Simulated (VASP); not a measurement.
# HfO₂: training a machine-learned force field on the fly

HfO₂, P4_2/nmc (no. 137), 36 atoms in the cell. PBE, on-the-fly training of a machine-learned force field; PAW potentials Hf, O (PBE set).

Ensemble: NpT.

## Input

INCAR.step1:
```
SYSTEM = HfO2
ALGO     = Normal         ! electronic algorithm
EDIFF    = 1E-5           ! SCF threshold, eV
ENCUT    = 520            ! plane-wave cutoff, eV
GGA      = PE             ! functional
IBRION   = 0              ! ionic algorithm
ISIF     = 3              ! what is computed and relaxed
ISMEAR   = 0              ! smearing method
ISYM     = 0            
KPAR     = 2            
LANGEVIN_GAMMA= 10 10        
LANGEVIN_GAMMA_L= 10           
LASPH    = .TRUE.         ! aspherical terms in the spheres
LCHARG   = .FALSE.        ! write CHGCAR
LREAL    = Auto         
LWAVE    = .FALSE.        ! write WAVECAR
MDALGO   = 3            
ML_LMLFF = .TRUE.       
ML_MODE  = train        
NCORE    = 4            
NELM     = 60             ! most SCF steps
NSW      = 4000           ! ionic steps
PMASS    = 100          
POTIM    = 1.0            ! step
PREC     = Normal         ! precision mode
RANDOM_SEED= 282522 0 0   
SIGMA    = 0.05           ! smearing width, eV
TEBEG    = 144          
TEEND    = 624           
```

INCAR.step2:
```
SYSTEM = HfO2
ALGO     = Normal         ! electronic algorithm
EDIFF    = 1E-5           ! SCF threshold, eV
ENCUT    = 520            ! plane-wave cutoff, eV
GGA      = PE             ! functional
ISMEAR   = 0              ! smearing method
ISYM     = 0            
KPAR     = 2            
LASPH    = .TRUE.         ! aspherical terms in the spheres
LCHARG   = .FALSE.        ! write CHGCAR
LREAL    = Auto         
LWAVE    = .FALSE.        ! write WAVECAR
ML_LMLFF = .TRUE.       
ML_MODE  = refit        
NCORE    = 4            
NELM     = 60             ! most SCF steps
PREC     = Normal         ! precision mode
SIGMA    = 0.05           ! smearing width, eV
```

KPOINTS:
```
k-points
0
Monkhorst-Pack
  2 1 2
```

POSCAR:
```
HfO2
1.0
    7.1160386600      0.0000000000      0.0000000000
    0.0000000000     10.6740579900      0.0000000000
    0.0000000000      0.0000000000      5.1718612100
Hf O
12 24
Direct
    0.0000000000      0.0000000000      0.0000000000
    0.0000000000      0.3333333333      0.0000000000
    0.0000000000      0.6666666667      0.0000000000
    0.5000000000      0.0000000000      0.0000000000
    0.5000000000      0.3333333333      0.0000000000
    0.5000000000      0.6666666667      0.0000000000
    0.2500000000      0.1666666667      0.5000000000
    0.2500000000      0.5000000000      0.5000000000
    0.2500000000      0.8333333333      0.5000000000
    0.7500000000      0.1666666667      0.5000000000
    0.7500000000      0.5000000000      0.5000000000
    0.7500000000      0.8333333333      0.5000000000
    0.0000000000      0.1666666667      0.1972078800
    0.0000000000      0.5000000000      0.1972078800
    0.0000000000      0.8333333333      0.1972078800
    0.5000000000      0.1666666667      0.1972078800
    0.5000000000      0.5000000000      0.1972078800
    0.5000000000      0.8333333333      0.1972078800
    0.2500000000      0.0000000000      0.3027921200
    0.2500000000      0.3333333333      0.3027921200
    0.2500000000      0.6666666667      0.3027921200
    0.7500000000      0.0000000000      0.3027921200
    0.7500000000      0.3333333333      0.3027921200
    0.7500000000      0.6666666667      0.3027921200
    0.2500000000      0.0000000000      0.8027921200
    0.2500000000      0.3333333333      0.8027921200
    0.2500000000      0.6666666667      0.8027921200
    0.7500000000      0.0000000000      0.8027921200
    0.7500000000      0.3333333333      0.8027921200
    0.7500000000      0.6666666667      0.8027921200
    0.0000000000      0.1666666667      0.6972078800
    0.0000000000      0.5000000000      0.6972078800
    0.0000000000      0.8333333333      0.6972078800
    0.5000000000      0.1666666667      0.6972078800
    0.5000000000      0.5000000000      0.6972078800
    0.5000000000      0.8333333333      0.6972078800
```

Commands (each step's output is kept before the next begins):
```
cat potpaw_PBE.64/Hf/POTCAR potpaw_PBE.64/O/POTCAR > POTCAR
cp INCAR.step1 INCAR
mpirun -np 8 vasp_std > vasp.out
cp ML_ABN ../ML_AB1
cp ML_FFN ../ML_FFB
cp ML_ABN ML_AB
cp INCAR.step2 INCAR
mpirun -np 8 vasp_std > vasp.out
cp ML_FFN ../ML_FF
```

## Result

- Force error on the training data (eV/Å): 0.0340
- Energy error on the training data (eV/atom): 0.00029
- Steps with first-principles forces: 209
- Steps in all: 4000

Stages of the training:

| From (K) | To (K) | Steps | With first-principles forces | Force error (eV/Å) |
|---|---|---|---|---|
| 144 | 624 | 4000 | 209 | 0.0469 |

The force field was trained in 4000 steps, 209 of them with a first-principles calculation.

Limits: the cell is only 5.2 Å across, so each atom moves in step with near copies of itself.

VASP 6.6.1 took 1716 s on 8 cores (Intel Xeon 6975P-C (Granite Rapids)), a shared host.
